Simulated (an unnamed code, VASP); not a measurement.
**SiRh: VASP beside the unnamed code**

One calculation is typed for both programs; each brings its own data sets and cutoff. How far apart do they land?

Method: plane waves, with VASP 6.6.1 beside it; single point at LDA, in the unnamed code.

## Step 1: Set-up

The structure is cubic, space group P2_13 (No. 198). Conventional cell: a = 4.686 Å, b = 4.686 Å, c = 4.686 Å, α = 90.00°, β = 90.00°, γ = 90.00°. Nearest to Rh lie 7 Si at 2.48 to 2.53 Å. Nearest to Si lie 7 Rh at 2.48 to 2.53 Å. Farther neighbours are not listed.

Coordinates:

```xyz
8
Lattice="4.6861 0.0000 0.0000 0.0000 4.6861 0.0000 0.0000 0.0000 4.6861" Properties=species:S:1:pos:R:3 pbc="T T T"
Rh    0.7183    0.7183    0.7183
Rh    1.6247    3.9677    3.0614
Rh    3.0614    1.6247    3.9677
Rh    3.9677    3.0614    1.6247
Si    3.9452    3.9452    3.9452
Si    3.0839    0.7409    1.6022
Si    1.6022    3.0839    0.7409
Si    0.7409    1.6022    3.0839
```

## Step 2: VASP: single point, LDA

With cell and atoms fixed, the geometry can't cause a difference; cores, projectors, grids and the points listed under the comparison can.

Lines of VASP's logs that name or quote its potential files are left out.

Contents of INCAR:

```
SYSTEM = SiRh
PREC = Accurate
ENCUT = 400
EDIFF = 1E-07
NELM = 100
ISMEAR = 0
SIGMA = 0.01
LREAL = .FALSE.
ALGO = Normal
GGA = CA
NBANDS = 47
LORBIT = 11
LWAVE = .FALSE.
LCHARG = .FALSE.
KPAR = 4
```

Contents of POSCAR:

```
SiRh
1.0
    4.6860786900      0.0000000000      0.0000000000
    0.0000000000      4.6860786900      0.0000000000
    0.0000000000      0.0000000000      4.6860786900
Rh Si
4 4
Direct
    0.1532927300      0.1532927300      0.1532927300
    0.3467072700      0.8467072700      0.6532927300
    0.6532927300      0.3467072700      0.8467072700
    0.8467072700      0.6532927300      0.3467072700
    0.8419011200      0.8419011200      0.8419011200
    0.6580988800      0.1580988800      0.3419011200
    0.3419011200      0.6580988800      0.1580988800
    0.1580988800      0.3419011200      0.6580988800
```

Contents of KPOINTS:

```
Automatic mesh
0
Gamma
7 7 7
0 0 0
```

Potentials, in the order of the species: Rh_pv and Si (PBE family, release 64).

Launch:

```
$ mpirun -np 4 vasp_std
```

Numbers of over 12 decimals in the logs are rounded to 6 here.

Output:

```text
[banner, memory and clock lines left out]
running    4 mpi-ranks, on    1 nodes
 distrk:  each k-point on    1 cores,    4 groups
 distr:  one band on    1 cores,    1 groups

 POSCAR found type information on POSCAR RhSi
 POSCAR found :  2 types and       8 ions
|                                                                             |
|               ----> ADVICE to this user running VASP <----                  |
|                                                                             |
|     You enforced a specific xc type in the INCAR file but a different       |
|     [... a line on the potential file left out ...]
|     I HOPE YOU KNOW WHAT YOU ARE DOING!                                     |
|                                                                             |

 LDA part: xc-table for (Slater(with rela. corr.)+CA(PZ))
 , standard interpolation
 POSCAR, INCAR and KPOINTS ok, starting setup
 FFT: planning ... GRIDC
 FFT: planning ... GRID_SOFT
 FFT: planning ... GRID
 WAVECAR not read
 entering main loop
       N       E                     dE             d eps       ncg     rms          rms(c)
DAV:   1     0.715671550730E+03    0.71567E+03   -0.38151E+04  2464   0.141E+03
DAV:   2    -0.346785799120E+02   -0.75035E+03   -0.72428E+03  2411   0.448E+02
DAV:   3    -0.676476107192E+02   -0.32969E+02   -0.32376E+02  2737   0.930E+01
DAV:   4    -0.682092571215E+02   -0.56165E+00   -0.56052E+00  2671   0.121E+01
DAV:   5    -0.682178840323E+02   -0.86269E-02   -0.86251E-02  2686   0.147E+00    0.293E+01
DAV:   6    -0.661407391193E+02    0.20771E+01   -0.18434E+01  2476   0.268E+01    0.761E+00
DAV:   7    -0.656128437970E+02    0.52790E+00   -0.29932E+00  2483   0.114E+01    0.731E+00
DAV:   8    -0.655052819973E+02    0.10756E+00   -0.33083E-01  2600   0.299E+00    0.966E-01
DAV:   9    -0.655016959301E+02    0.35861E-02   -0.14686E-02  2644   0.594E-01    0.501E-01
DAV:  10    -0.655012070806E+02    0.48885E-03   -0.20820E-03  2600   0.293E-01    0.814E-02
DAV:  11    -0.655011383437E+02    0.68737E-04   -0.45408E-04  2562   0.133E-01    0.320E-02
DAV:  12    -0.655011369456E+02    0.13981E-05   -0.17043E-05  2585   0.241E-02    0.106E-02
DAV:  13    -0.655011365714E+02    0.37422E-06   -0.10069E-06  2673   0.609E-03    0.395E-03
DAV:  14    -0.655011365205E+02    0.50904E-07   -0.10673E-07  1626   0.188E-03
   1 F= -.65501137E+02 E0= -.65501060E+02  d E =-.152239E-03
```

Hardware: 4 MPI ranks of Intel Xeon Platinum 8375C at 2.90GHz (Ice Lake), shared host.

From OUTCAR (step 2):

```text
ion  position               nearest neighbor table
   1  0.153  0.153  0.153-   6 2.48   7 2.48   8 2.48   6 2.53   7 2.53   8 2.53   5 2.53   3 2.89
                             4 2.89   2 2.89   2 2.89   4 2.89   3 2.89
   2  0.347  0.847  0.653-   5 2.48   7 2.48   8 2.48   7 2.53   8 2.53   5 2.53   6 2.53   1 2.89
                             1 2.89   3 2.89   3 2.89   4 2.89   4 2.89
   3  0.653  0.347  0.847-   5 2.48   6 2.48   8 2.48   8 2.53   6 2.53   5 2.53   7 2.53   1 2.89
                             4 2.89   2 2.89   2 2.89   4 2.89   1 2.89
   4  0.847  0.653  0.347-   5 2.48   6 2.48   7 2.48   6 2.53   5 2.53   7 2.53   8 2.53   1 2.89
                             3 2.89   2 2.89   1 2.89   2 2.89   3 2.89
   5  0.842  0.842  0.842-   2 2.48   3 2.48   4 2.48   2 2.53   3 2.53   4 2.53   1 2.53   6 2.90
                             7 2.90   8 2.90   6 2.90   8 2.90   7 2.90
   6  0.658  0.158  0.342-   1 2.48   3 2.48   4 2.48   3 2.53   4 2.53   1 2.53   2 2.53   8 2.90
                             5 2.90   5 2.90   7 2.90   7 2.90   8 2.90
   7  0.342  0.658  0.158-   1 2.48   2 2.48   4 2.48   4 2.53   2 2.53   1 2.53   3 2.53   8 2.90
                             5 2.90   8 2.90   6 2.90   6 2.90   5 2.90
   8  0.158  0.342  0.658-   1 2.48   2 2.48   3 2.48   2 2.53   1 2.53   3 2.53   4 2.53   7 2.90
                             5 2.90   7 2.90   5 2.90   6 2.90   6 2.90

  LATTYP: Found a simple cubic cell.
 ALAT       =     4.6860786900

 Subroutine GETGRP returns: Found 12 space group operations
 (whereof  3 operations were pure point group operations)

The static configuration has the point symmetry C_3 .
 The point group associated with its full space group is T   .

 Found     24 irreducible k-points:

   k-points           NKPTS =     24   k-points in BZ     NKDIM =     24   number of bands    NBANDS=     47

   dimension x,y,z NGX =    32 NGY =   32 NGZ =   32
   dimension x,y,z NGXF=    64 NGYF=   64 NGZF=   64

   ENCUT  =  400.0 eV  29.40 Ry    5.42 a.u.   7.64  7.64  7.64*2*pi/ulx,y,z

   NELECT =      76.0000    total number of electrons

 k-points in reciprocal lattice and weights: Automatic mesh
   0.00000000  0.00000000  0.00000000       0.003
   0.14285714  0.00000000  0.00000000       0.017
   0.28571429  0.00000000  0.00000000       0.017
   0.42857143  0.00000000  0.00000000       0.017
   0.14285714  0.14285714  0.00000000       0.035
   0.28571429  0.14285714  0.00000000       0.035
  -0.14285714  0.28571429  0.00000000       0.035
   0.42857143  0.14285714  0.00000000       0.035
  -0.14285714  0.42857143  0.00000000       0.035
[...]
0.42857143  0.42857143  0.28571429       0.070
   0.42857143  0.42857143  0.42857143       0.023

 average (electrostatic) potential at core
       1 -70.1174       2 -70.1174       3 -70.1174       4 -70.1174       5 -77.3064
       6 -77.3064       7 -77.3064       8 -77.3064

 E-fermi :  12.1690

 k-point     1 :       0.0000    0.0000    0.0000
  band No.  band energies     occupation
    ...
     32      10.7283      2.00000
     33      10.7283      2.00000
     34      10.7546      2.00000
     35      10.7546      2.00000
     36      10.7546      2.00000
     37      12.2261      0.00000
     38      12.2261      0.00000
     39      12.2261      0.00000
     40      14.4407      0.00000
     41      14.4407      0.00000
    ...

 k-point     2 :       0.1429    0.0000    0.0000
  band No.  band energies     occupation
    ...
     34      10.6655      2.00000
     35      10.8045      2.00000
     36      11.0754      2.00000
     37      11.9854      2.00000
     38      12.1063      2.00000
     39      12.7756      0.00000
     40      14.0372      0.00000
     41      14.3109      0.00000
     42      14.7385      0.00000
     43      15.2168      0.00000
    ...

 k-point     3 :       0.2857    0.0000    0.0000
  band No.  band energies     occupation
    ...
     34      10.4916      2.00000
     35      10.9598      2.00000
     36      11.0222      2.00000
     37      11.7827      2.00000
     38      11.8280      2.00000
     39      13.3735      0.00000
     40      13.8563      0.00000
     41      14.0844      0.00000
     42      14.5862      0.00000
     43      15.1394      0.00000
    ...

  Total       -3.6603447     -3.6603447     -3.6603447     -0.0000000      0.0000000      0.0000000
  in kB      -56.9906803    -56.9906803    -56.9906803     -0.0000000      0.0000000      0.0000000
  external PRESSURE =     -56.9906803 kB  Pullay stress =       0.0000000 kB

  energy-cutoff  :      400.00
  volume of cell :      102.90
      direct lattice vectors                 reciprocal lattice vectors
     4.686078690  0.000000000  0.000000000     0.213398038  0.000000000  0.000000000
     0.000000000  4.686078690  0.000000000     0.000000000  0.213398038  0.000000000
     0.000000000  0.000000000  4.686078690     0.000000000  0.000000000  0.213398038

 POSITION                                       TOTAL-FORCE (eV/Angst)
 -----------------------------------------------------------------------------------
      0.71834      0.71834      0.71834        -0.021091     -0.021091     -0.021091
      1.62470      3.96774      3.06138         0.021091      0.021091     -0.021091
      3.06138      1.62470      3.96774        -0.021091      0.021091      0.021091
      3.96774      3.06138      1.62470         0.021091     -0.021091      0.021091
      3.94521      3.94521      3.94521        -0.021626     -0.021626     -0.021626
      3.08390      0.74086      1.60218         0.021626      0.021626     -0.021626
      1.60218      3.08390      0.74086        -0.021626      0.021626      0.021626
      0.74086      1.60218      3.08390         0.021626     -0.021626      0.021626
 -----------------------------------------------------------------------------------
    total drift:                               -0.000000     -0.000000     -0.000000

  FREE ENERGIE OF THE ION-ELECTRON SYSTEM (eV)
  ---------------------------------------------------
  free  energy   TOTEN  =       -65.5011365205 eV

  energy  without entropy=      -65.5009842816  energy(sigma->0) =      -65.50106040

 total charge
# of ion       s       p       d       tot
------------------------------------------
    1        0.357   6.353   7.351  14.060
    2        0.357   6.353   7.351  14.060
    3        0.357   6.353   7.351  14.060
    4        0.357   6.353   7.351  14.060
    5        0.717   0.837   0.000   1.553
    6        0.717   0.837   0.000   1.553
    7        0.717   0.837   0.000   1.553
    8        0.717   0.837   0.000   1.553
--------------------------------------------------
tot          4.293  28.758  29.405  62.455

[... 3 further parts left out ...]
```

The PAW data sets were made with PBE, though LDA sets exist; this is a small mismatch.

## Step 3: unnamed code: single point, LDA

The unnamed code runs on its default PAW (the set named soft_2) files.

The same cell, functional (in two slightly different forms), mesh and smearing now go to the unnamed code, which takes its cutoff from its data sets.

Contents of input.yaml:

```yaml
crystal:
  lattice:
    - [4.68607869, 0.0, 0.0]
    - [0.0, 4.68607869, 0.0]
    - [0.0, 0.0, 4.68607869]
  atoms:
    - { symbol: Rh, position: [0.15329273, 0.15329273, 0.15329273] }
    - { symbol: Rh, position: [0.34670727, 0.84670727, 0.65329273] }
    - { symbol: Rh, position: [0.65329273, 0.34670727, 0.84670727] }
    - { symbol: Rh, position: [0.84670727, 0.65329273, 0.34670727] }
    - { symbol: Si, position: [0.84190112, 0.84190112, 0.84190112] }
    - { symbol: Si, position: [0.65809888, 0.15809888, 0.34190112] }
    - { symbol: Si, position: [0.34190112, 0.65809888, 0.15809888] }
    - { symbol: Si, position: [0.15809888, 0.34190112, 0.65809888] }
hamiltonian:
  xc: lda
  pseudopotentials: { kind: paw }
kpoints:
  mp_grid: { grid: [7, 7, 7] }
scf:
  occupations: { method: gaussian, width: 0.01 }
  n_extra_bands: 6
output:
  forces: true
  stress: true
  eigenvalues: true
```

Launch:

```
$ dft run input.yaml --threads 4 --pin off --max-ram 9216MiB --backend cpu --events-out ev --progress --plain --runs-dir out
```

Output:

```text
scf.n_extra_bands = 6 over 42 filled bands (N_el = 84.0): the run solves 48 bands
Engine: dft, aarch64-unknown-linux-gnu
Pseudopotentials: kind: paw
Pseudopotential: Rh, paw, valence charge 17, recommended cutoff 420 eV (normal), Rh.paw
Pseudopotential: Si, paw, valence charge 4, recommended cutoff 420 eV (normal), Si.paw
Functional definition: SPW92
  exchange = slater_x
  correlation = pw_c
Crystal: 8 atoms, lattice volume = 102.903 Å³
Basis set: ecut = 420 eV, 2007 PW (Γ)
Bands: 48, of which v1, the nominal top of the filled ones, is band 42 counted from 1 (41 counted from 0)
Symmetry: 12 space group operations
Space group: P213 (ITA 198), of the structure as read, at distance tolerance 4.7e-5 Å
k-points: 24 of 343 (time reversal used)
Non-local potential: Rh, projectors of the file, l = 0: 3, l = 1: 2, l = 2: 2, l = 3: 1
Non-local potential: Si, projectors of the file, l = 0: 2, l = 1: 2, l = 2: 2
PAW form: soft (Blöchl's): semilocal exchange-correlation on the pseudo side does not see the compensation charge
PAW frozen core: Rh, regenerated for the run's functional, and the local potential with it (the file was generated under x = pbe(κ = 0.804, μ = 0.219515), c = pbe(β = 0.066725))
PAW frozen core: Si, regenerated for the run's functional, and the local potential with it (the file was generated under x = pbe(κ = 0.804, μ = 0.219515), c = pbe(β = 0.066725))
PAW one-centre angular grid: Rh, 590 points (default); XC on 64 Gauss nodes
PAW one-centre angular grid: Si, 110 points (default); XC on 64 Gauss nodes
Initial density: superposition of atomic densities (neutral atoms: chi_scale 0, normalization atom), corrected by the library's trained network
Initial wavefunctions: pseudopotential atomic-orbital guess
Functional: x = slater, c = lda
SCF iter   1: F=—  HF=-27556.173047 eV  |F-HF|=—  |Δ(HF+E_count)|=         —  Δρ=9.45e-3  dr2=4.15e-2  ethr=1.77e-3  ⟨swp⟩=6.5  Hψ=4376  notcnv=0
preconditioner: auto → Kerker (q_TF=auto, 2.638 Å⁻¹)  [metal: Δε(μ)=0.009 eV  Ē_g=6.740 eV  σ=0.010 eV  W_gap=0.45  n_scr=26 (ndim 8)  ℏωp=26.4 eV  f_vac=0.000  D(μ)=4.97/eV (n_scr^D=32)]
SCF iter   2: F=—  HF=-27556.167272 eV  |F-HF|=—  |Δ(HF+E_count)|=   5.78e-3  Δρ=4.78e-3  dr2=8.15e-3  ethr=4.94e-5  ⟨swp⟩=2.5  Hψ=2051  notcnv=0  defer=40
preconditioner: auto → Resta (q_TF=auto, 2.638 Å⁻¹)  ε∞=16.3  [insulator: Δε(μ)=0.015 eV  Ē_g=6.742 eV  σ=0.010 eV  W_gap=0.65  n_scr=26 (ndim 8)  ℏωp=26.4 eV  f_vac=0.000  D(μ)=3.95/eV (n_scr^D=26)  ε∞_Penn≈16.3]
SCF iter   3: F=—  HF=-27556.166066 eV  |F-HF|=—  |Δ(HF+E_count)|=   1.21e-3  Δρ=7.80e-4  dr2=3.40e-4  ethr=9.70e-6  ⟨swp⟩=2.0  Hψ=1672  notcnv=0  defer=40
SCF iter   4: F=—  HF=-27556.166018 eV  |F-HF|=—  |Δ(HF+E_count)|=   4.81e-5  Δρ=1.32e-4  dr2=1.34e-5  ethr=4.05e-7  ⟨swp⟩=2.1  Hψ=1738  notcnv=0  defer=40
SCF iter   5: F=—  HF=-27556.166019 eV  |F-HF|=—  |Δ(HF+E_count)|=   1.04e-6  Δρ=3.23e-5  dr2=1.08e-6  ethr=1.60e-8  ⟨swp⟩=2.2  Hψ=1742  notcnv=0  defer=40
SCF iter   6: F=-27556.166019 eV  HF=-27556.166019 eV  |F-HF|=1.35e-9  |Δ(HF+E_count)|=   2.39e-7  Δρ=4.34e-6  dr2=1.01e-8  ethr=1.19e-10  ⟨swp⟩=8.5  Hψ=4516  notcnv=0
SCF 1 converged in 6 iterations: F = -27556.166019 eV  dr2 = 1.01e-8
  greatest PAW one-centre occupation: 1.000 electrons in one spin orbital (limit 2), on the Rh atom at site 3 (counted from 0), in its partial waves of l = 0
SCF converged after 6 iterations
Free energy (F): -27556.166019 eV
Harris-Foulkes:  -27556.166019 eV  (|F-HF|=1.35e-9)
Internal energy: -27556.165846 eV  (E = F + TS)
E sigma→0 (E₀):  -27556.165932 eV
Entropy (-TS):   -0.000172 eV (-0.022 meV/atom)
Fermi energy:    18.053022 eV
--- Per-component energies (eV) ---
  E_band       = -460.598795
  E_kinetic    = 2486.954109
  E_local      = -8430.965013  (includes V_loc(G=0)·N_el)
  E_nonlocal   = 1543.184481
  E_hartree    = 3185.416869
  E_xc         = -1114.199968
  E_vxc        = -1317.960773  (∫ρ·V_xc dr)
  E_paw        = -15802.575220  (= ΣΔE_a)
  E_vpaw       = -1112.644996  (= ΣTr[D̂ρ^β])
  E_aug_tail   = 0.002984  (compensation charges beyond the density's cutoff)
  E_ewald      = -9426.811340
  E_core_change = 2.827252  (= ΣΔE_core)
  E_smearing   = -0.000172  (= −TS)
  E_closure    = -0.000000  (closes the sum)
  Σ components = -27556.166019   (vs F -27556.166019, Δ=0.00e0)
--- Forces (eV/Å), atoms counted from 1 ---
  atom   1  Rh    -0.02098074    -0.02098074    -0.02098074
  atom   2  Rh     0.02098074     0.02098074    -0.02098074
  atom   3  Rh    -0.02098074     0.02098074     0.02098074
  atom   4  Rh     0.02098074    -0.02098074     0.02098074
  atom   5  Si    -0.03039101    -0.03039101    -0.03039101
  atom   6  Si     0.03039101     0.03039101    -0.03039101
  atom   7  Si    -0.03039101     0.03039101     0.03039101
  atom   8  Si     0.03039101    -0.03039101     0.03039101
  max |Σ_I F_I| component: 1.18e-16 eV/Å
--- Stress (GPa, compression-positive) ---
       -6.599438      -0.000000       0.000000
       -0.000000      -6.599438      -0.000000
        0.000000      -0.000000      -6.599438
  P = ⅓ Tr σ = -6.5994 GPa (-65.994 kbar)
--- Band table (eV; the first three rows and the last of 24) ---
  k-point 0: bands = [... 38 lower, 16.6378, 16.6378, 18.1079, 18.1079, 18.1079, 20.3178, 20.3178, 20.3178, ... 2 higher]
  k-point 1: bands = [... 38 lower, 16.6885, 16.9590, 17.8665, 17.9883, 18.6563, 19.9133, 20.1876, 20.6153, ... 2 higher]
  k-point 2: bands = [... 38 lower, 16.8428, 16.9078, 17.6655, 17.7087, 19.2551, 19.7308, 19.9604, 20.4649, ... 2 higher]
  k-point 23: bands = [... 38 lower, 16.0907, 16.2098, 17.3717, 17.4390, 17.9310, 18.0481, 21.3597, 21.5890, ... 2 higher]
```

Elapsed: 2.6 s, on 4 threads of Arm Neoverse V1, shared host; peak memory 0.4 GiB; 9.7 s of CPU time.

The run ends at a pressure of -6.60 GPa, with forces up to 0.053 eV/Å.

## Step 4: Comparison

Known differences besides the potentials themselves: the two LDA forms differ slightly; the data sets hold 84 valence electrons in the unnamed code (default PAW (the set named soft_2) files) and 76 in VASP; the cutoff is 420 eV in the unnamed code and 400 eV in VASP; the unnamed code makes its cores anew for this functional, VASP keeps those of its PBE data sets; VASP's log shows a relativistic correction to its local exchange, the unnamed code's none. Total energies have different zeros and are not compared.

Compared:

| quantity | unnamed code | VASP | difference |
| --- | --- | --- | --- |
| pressure (GPa) | -6.60 | -5.70 | -0.90 |
| pressure without the unnamed code's Pulay correction (GPa) | -6.68 | -5.70 | -0.98 |

Forces (eV/Å; atoms numbered as in POSCAR):

| atom | unnamed code x, y, z | VASP x, y, z |
| --- | --- | --- |
| Rh1 | -0.021, -0.021, -0.021 | -0.021, -0.021, -0.021 |
| Rh2 | 0.021, 0.021, -0.021 | 0.021, 0.021, -0.021 |
| Rh3 | -0.021, 0.021, 0.021 | -0.021, 0.021, 0.021 |
| Rh4 | 0.021, -0.021, 0.021 | 0.021, -0.021, 0.021 |
| Si5 | -0.030, -0.030, -0.030 | -0.022, -0.022, -0.022 |
| Si6 | 0.030, 0.030, -0.030 | 0.022, 0.022, -0.022 |
| Si7 | -0.030, 0.030, 0.030 | -0.022, 0.022, 0.022 |
| Si8 | 0.030, -0.030, 0.030 | 0.022, -0.022, 0.022 |

The forces differ by 6.2 meV/Å r.m.s., which is 29.0 % of the r.m.s. force of 0.02 eV/Å (both taken over all components). The unnamed code's pressure holds a Pulay correction of 0.08 GPa; VASP's holds none.

## Step 5: What came out

```
difference in pressure (single point, LDA)  : -0.90 GPa
r.m.s. force difference (single point, LDA) : 6.2 meV/Å
```

What this shows: The difference in pressure is -0.90 GPa (single point, LDA), within the 1 GPa picked in this series as the mark of a large difference. How closely two codes agree says nothing of how well the functional describes the real material.

[Lines on the potential files, build, host, timing and source positions are cut from VASP's logs without a mark.]

[Logs are printed without paths, hosts, clocks, repeated set-up lines and the standing remarks that a program may print on its own settings, such as how far it seeks lower states.]

[Hosts, paths, dates, database ids (printed as entryN), source tags and the programs' standing remarks are cut or masked in the printed files.]

[VASP's PBE data sets in a run with another functional are called a small mismatch above; for pressures it isn't always small: they can move by 1 GPa and more.]
